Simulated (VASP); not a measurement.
# Ti2AlC (P6_3/mmc) in VASP: further runs, part 2 of 2

VASP 6.6.1. The steps go on from the part before.

### 3 Single point, PBEsol (strain -0.080 along x and y, +0.040 along z)

File INCAR:

```
PREC = Accurate
ENCUT = 520
EDIFF = 1E-6
ISMEAR = 0
SIGMA = 0.15
LREAL = False
LASPH = True
NELM = 80
ALGO = Normal
ISIF = 2
LWAVE = False
LCHARG = False
GGA = PS
NBANDS = 41
```

File KPOINTS:

```
regular mesh
0
Gamma
  18 18 4
```

File POSCAR:

```
Ti2AlC
1.0
    2.7948767454      0.0000000000      0.0000000000
   -1.3974383727      2.4204342620      0.0000000000
    0.0000000000      0.0000000000     14.1819623896
Ti Al C
4 2 2
Direct
    0.3333333333      0.6666666667      0.0832777519
    0.6666666667      0.3333333333      0.5832777519
    0.6666666667      0.3333333333      0.9167222481
    0.3333333333      0.6666666667      0.4167222481
    0.3333333333      0.6666666667      0.7500000000
    0.6666666667      0.3333333333      0.2500000000
    0.0000000000      0.0000000000      0.0000000000
    0.0000000000      0.0000000000      0.5000000000
```

Potentials or basis: VASP PAW PBE potentials, release 64 (Ti_sv, Al, C).

Started as:

```sh
> cat potpaw_PBE.64/Ti_sv/POTCAR potpaw_PBE.64/Al/POTCAR potpaw_PBE.64/C/POTCAR > POTCAR
> mpirun -np 1 vasp_std > vasp.out
```

Run time: 18 min. Hardware: 1 thread of Intel Xeon 8259CL, shared host; peak memory 0.49 GiB.

Results (log left out):

* Free energy: -65.0917 eV
* Pressure: 27.9 GPa
* Largest force: 1.078 eV/Å
* Band gap on the k mesh: zero (band 31 reaches 10.79 eV, above the bottom of band 32 at 8.78 eV)

Forces in eV/Å, atoms in the order of the input:
```
Ti   0.000  0.000  1.078
Ti   0.000  0.000  1.078
Ti   0.000  0.000 -1.078
Ti   0.000  0.000 -1.078
Al   0.000  0.000  0.000
Al   0.000  0.000  0.000
C    0.000  0.000  0.000
C    0.000  0.000  0.000
```

Stress tensor (GPa, compression positive):
```
38.08  0.00  0.00
 0.00 38.08  0.00
 0.00  0.00  7.43
```

Levels at points of the mesh, in eV from the Fermi level:
| k point | band 27 | band 28 | band 29 | band 30 | band 31 | band 32 | band 33 | band 34 | band 35 | band 36 |
| --- | --- | --- | --- | --- | --- | --- | --- | --- | --- | --- |
| (0.00, 0.00, 0.00) | -1.92 | -1.92 | -0.39 | -0.06 | 1.28 | 1.28 | 1.28 | 1.28 | 2.55 | 2.55 |
| (0.50, 0.00, 0.00) | -2.19 | -2.18 | -1.77 | -1.60 | -0.47 | -0.42 | 1.69 | 2.35 | 2.94 | 2.96 |
| (0.00, 0.00, 0.50) | -1.92 | -1.92 | -0.21 | -0.21 | 1.28 | 1.28 | 1.28 | 1.28 | 2.56 | 2.56 |
| (0.50, 0.00, 0.50) | -2.18 | -2.18 | -1.67 | -1.67 | -0.44 | -0.44 | 2.01 | 2.01 | 3.01 | 3.01 |

Caveat: the cell differs from its parent crystal (strain -0.080 along x and y, +0.040 along z); the PAW data sets were made with another functional, which shifts forces and pressure a little.

### 4 Single point, PBEsol (strain -0.040 along x and y, -0.040 along z)

File INCAR:

```
SYSTEM = Ti2AlC
PREC = Accurate
ENCUT = 520
EDIFF = 1E-7
ISMEAR = 0
SIGMA = 0.15
LREAL = .False.
LASPH = .True.
NELM = 60
ALGO = Normal
ISIF = 2
LWAVE = .False.
LCHARG = .False.
GGA = PS
NBANDS = 41
```

File KPOINTS:

```
regular mesh
0
Gamma
  18 18 4
  0 0 0
```

POSCAR: that of step 3 with these lines changed.

```diff
@@ -2,5 +2,5 @@
 1.0
-    2.7948767454      0.0000000000      0.0000000000
-   -1.3974383727      2.4204342620      0.0000000000
-    0.0000000000      0.0000000000     14.1819623896
+    2.9163931257      0.0000000000      0.0000000000
+   -1.4581965628      2.5256705343      0.0000000000
+    0.0000000000      0.0000000000     13.0910422058
 Ti Al C
```

Started as:

```sh
> cat potpaw_PBE.64/Ti_sv/POTCAR potpaw_PBE.64/Al/POTCAR potpaw_PBE.64/C/POTCAR > POTCAR
> mpirun -np 1 vasp_std > vasp.out
```

It took 12 min on 1 thread of Intel Xeon 8259CL, shared host; peak memory 0.48 GiB.

Results (log left out):

```
Free energy            : -65.9313 eV
Pressure               : 26.8 GPa
Largest force          : 1.495 eV/Å
Band gap on the k mesh : zero (band 31 reaches 10.46 eV, above the bottom of band 32 at 8.53 eV)
```

Forces in eV/Å, atoms in the order of the input:
```
Ti   0.000  0.000  1.495
Ti   0.000  0.000  1.495
Ti   0.000  0.000 -1.495
Ti   0.000  0.000 -1.495
Al   0.000  0.000  0.000
Al   0.000  0.000  0.000
C    0.000  0.000  0.000
C    0.000  0.000  0.000
```

Stress tensor (GPa, compression positive):
```
26.28  0.00  0.00
 0.00 26.28  0.00
 0.00  0.00 27.76
```

Levels at points of the mesh, in eV from the Fermi level:
```csv
k point,band 30,band 31,band 32,band 33,band 34,band 35
"(0.00, 0.00, 0.00)",0.83,1.05,1.05,1.08,1.08,2.21
"(0.50, 0.00, 0.00)",-1.51,-0.67,-0.63,1.95,2.54,2.70
"(0.00, 0.00, 0.50)",0.69,1.06,1.06,1.06,1.06,2.24
"(0.50, 0.00, 0.50)",-1.52,-0.65,-0.65,2.25,2.25,2.82
```

Caveat: the cell differs from its parent crystal (strain -0.040 along x and y, -0.040 along z); the PAW data sets were made with another functional, which shifts forces and pressure a little.

### 5 Single point, PBEsol (strain +0.080 along x and y, -0.040 along z)

File INCAR:

```
PREC     = Accurate       # precision mode
ENCUT    = 520            # plane-wave cutoff, eV
EDIFF    = 1E-6           # SCF threshold, eV
ISMEAR   = 0              # smearing method
SIGMA    = 0.15           # smearing width, eV
LREAL    = False          # projectors in reciprocal space
LASPH    = True           # aspherical terms in the spheres
NELM     = 80             # most SCF steps
ALGO     = Normal         # electronic algorithm
ISIF     = 2              # what is computed and relaxed
LWAVE    = False          # write WAVECAR
LCHARG   = True           # write CHGCAR
GGA      = PS             # functional
LELF     = True           # ELF
LVHAR    = True         
NBANDS   = 41             # bands
```

File KPOINTS:

```
regular mesh
0
Gamma
  18 18 4
```

POSCAR: that of step 4 with these lines changed.

```diff
@@ -2,4 +2,4 @@
 1.0
-    2.9163931257      0.0000000000      0.0000000000
-   -1.4581965628      2.5256705343      0.0000000000
+    3.2809422664      0.0000000000      0.0000000000
+   -1.6404711332      2.8413793510      0.0000000000
     0.0000000000      0.0000000000     13.0910422058
```

Started as:

```sh
> cat potpaw_PBE.64/Ti_sv/POTCAR potpaw_PBE.64/Al/POTCAR potpaw_PBE.64/C/POTCAR > POTCAR
> mpirun -np 1 vasp_std > vasp.out
```

Wall time 16 min (1 thread of AMD EPYC 7R13, shared host); peak memory 0.5 GiB.

Results (log left out):

```
Free energy            : -65.5864 eV
Pressure               : -14.1 GPa
Largest force          : 0.301 eV/Å
Band gap on the k mesh : zero (band 31 reaches 7.71 eV, above the bottom of band 32 at 6.17 eV)
```

Forces in eV/Å, atoms in the order of the input:
```
Ti   0.000  0.000 -0.301
Ti   0.000  0.000 -0.301
Ti   0.000  0.000  0.301
Ti   0.000  0.000  0.301
Al   0.000  0.000  0.000
Al   0.000  0.000  0.000
C    0.000  0.000  0.000
C    0.000  0.000  0.000
```

Stress tensor (GPa, compression positive):
```
-21.11   0.00   0.00
  0.00 -21.11   0.00
  0.00   0.00  -0.06
```

Levels at points of the mesh, in eV from the Fermi level:
| k point | band 28 | band 29 | band 30 | band 31 | band 32 | band 33 | band 34 | band 35 | band 36 | band 37 |
| --- | --- | --- | --- | --- | --- | --- | --- | --- | --- | --- |
| (0.00, 0.00, 0.00) | -0.40 | 0.61 | 0.61 | 0.65 | 0.65 | 1.10 | 1.33 | 1.59 | 1.59 | 1.68 |
| (0.50, 0.00, 0.00) | -1.61 | -1.08 | -1.01 | -0.58 | -0.55 | 1.79 | 1.83 | 2.00 | 2.11 | 2.16 |
| (0.00, 0.00, 0.50) | -0.90 | 0.63 | 0.63 | 0.63 | 0.63 | 1.24 | 1.24 | 1.63 | 1.63 | 1.63 |
| (0.50, 0.00, 0.50) | -1.92 | -1.04 | -1.04 | -0.57 | -0.57 | 1.92 | 1.92 | 1.92 | 1.92 | 2.20 |

Caveat: the cell differs from its parent crystal (strain +0.080 along x and y, -0.040 along z); the PAW data sets were made with another functional, which shifts forces and pressure a little.

### 6 Single point, PBEsol (strain +0.040 along x and y, +0.040 along z)

File INCAR:

```
  ALGO = Normal
  EDIFF = 1E-6
  ENCUT = 520
  GGA = PS
  ISIF = 2
  ISMEAR = 0
  LASPH = True
  LCHARG = False
  LREAL = False
  LWAVE = False
  NBANDS = 41
  NELM = 80
  PREC = Accurate
  SIGMA = 0.15
```

File KPOINTS:

```
k-points
0
Gamma
  18 18 4
```

POSCAR: that of step 5 with these lines changed.

```diff
@@ -2,5 +2,5 @@
 1.0
-    3.2809422664      0.0000000000      0.0000000000
-   -1.6404711332      2.8413793510      0.0000000000
-    0.0000000000      0.0000000000     13.0910422058
+    3.1594258861      0.0000000000      0.0000000000
+   -1.5797129430      2.7361430788      0.0000000000
+    0.0000000000      0.0000000000     14.1819623896
 Ti Al C
```

Potentials or basis: VASP PAW PBE potentials, release 64 (Ti_sv, Al, C).

Started as:

```sh
> cat potpaw_PBE.64/Ti_sv/POTCAR potpaw_PBE.64/Al/POTCAR potpaw_PBE.64/C/POTCAR > POTCAR
> mpirun -np 1 vasp_std > vasp.out
```

Run time: 17 min. Hardware: 1 thread of AMD EPYC 7R13, shared host; peak memory 0.51 GiB.

Results (log left out):

| Item | Value |
| --- | --- |
| Free energy | -66.1650 eV |
| Pressure | -15.7 GPa |
| Largest force | 0.980 eV/Å |
| Band gap on the k mesh | zero (band 31 reaches 7.78 eV, above the bottom of band 32 at 6.18 eV) |

Forces on the atoms (eV/Å):
```
Ti   0.000  0.000 -0.980
Ti   0.000  0.000 -0.980
Ti   0.000  0.000  0.980
Ti   0.000  0.000  0.980
Al   0.000  0.000  0.000
Al   0.000  0.000  0.000
C    0.000  0.000  0.000
C    0.000  0.000  0.000
```

Stress tensor (GPa, compression positive):
```
-15.40   0.00   0.00
  0.00 -15.40   0.00
  0.00   0.00 -16.18
```

Levels at points of the mesh, in eV from the Fermi level:
| k point | band 28 | band 29 | band 30 | band 31 | band 32 | band 33 | band 34 | band 35 | band 36 | band 37 |
| --- | --- | --- | --- | --- | --- | --- | --- | --- | --- | --- |
| (0.00, 0.00, 0.00) | -1.30 | 0.32 | 0.60 | 0.78 | 0.78 | 0.80 | 0.80 | 1.57 | 1.57 | 1.61 |
| (0.50, 0.00, 0.00) | -2.00 | -1.17 | -1.13 | -0.72 | -0.71 | 1.42 | 1.84 | 1.93 | 2.13 | 2.50 |
| (0.00, 0.00, 0.50) | -1.76 | 0.48 | 0.48 | 0.79 | 0.79 | 0.79 | 0.79 | 1.59 | 1.59 | 1.59 |
| (0.50, 0.00, 0.50) | -2.23 | -1.14 | -1.14 | -0.71 | -0.71 | 1.65 | 1.65 | 2.02 | 2.02 | 2.52 |

Caveat: the cell differs from its parent crystal (strain +0.040 along x and y, +0.040 along z); the PAW data sets were made with another functional, which shifts forces and pressure a little.

### 7 Summary

| cell | gap on the mesh (eV) | pressure (GPa) | largest force (eV/Å) |
| --- | --- | --- | --- |
| a = 2.916, b = 2.916, c = 12.546 Å, angles 90.0, 90.0, 120.0°, 8 atoms | none | 39.5 | 2.36 |
| a = 2.795, b = 2.795, c = 14.182 Å, angles 90.0, 90.0, 120.0°, 8 atoms | none | 27.9 | 1.08 |
| a = 2.916, b = 2.916, c = 13.091 Å, angles 90.0, 90.0, 120.0°, 8 atoms | none | 26.8 | 1.49 |
| a = 3.281, b = 3.281, c = 13.091 Å, angles 90.0, 90.0, 120.0°, 8 atoms | none | -14.1 | 0.30 |
| a = 3.159, b = 3.159, c = 14.182 Å, angles 90.0, 90.0, 120.0°, 8 atoms | none | -15.7 | 0.98 |

Alike in all rows: task single point; level PBEsol; potentials or basis VASP PAW PBE potentials, release 64 (Ti_sv, Al, C); no spin polarisation; k mesh 18 × 18 × 4; cutoff (eV) 520; smearing gaussian 0.15 eV.

Caveats: the PAW data sets were made with another functional, which shifts forces and pressure a little.

Absolute energies hang on the potentials; compare differences alone.
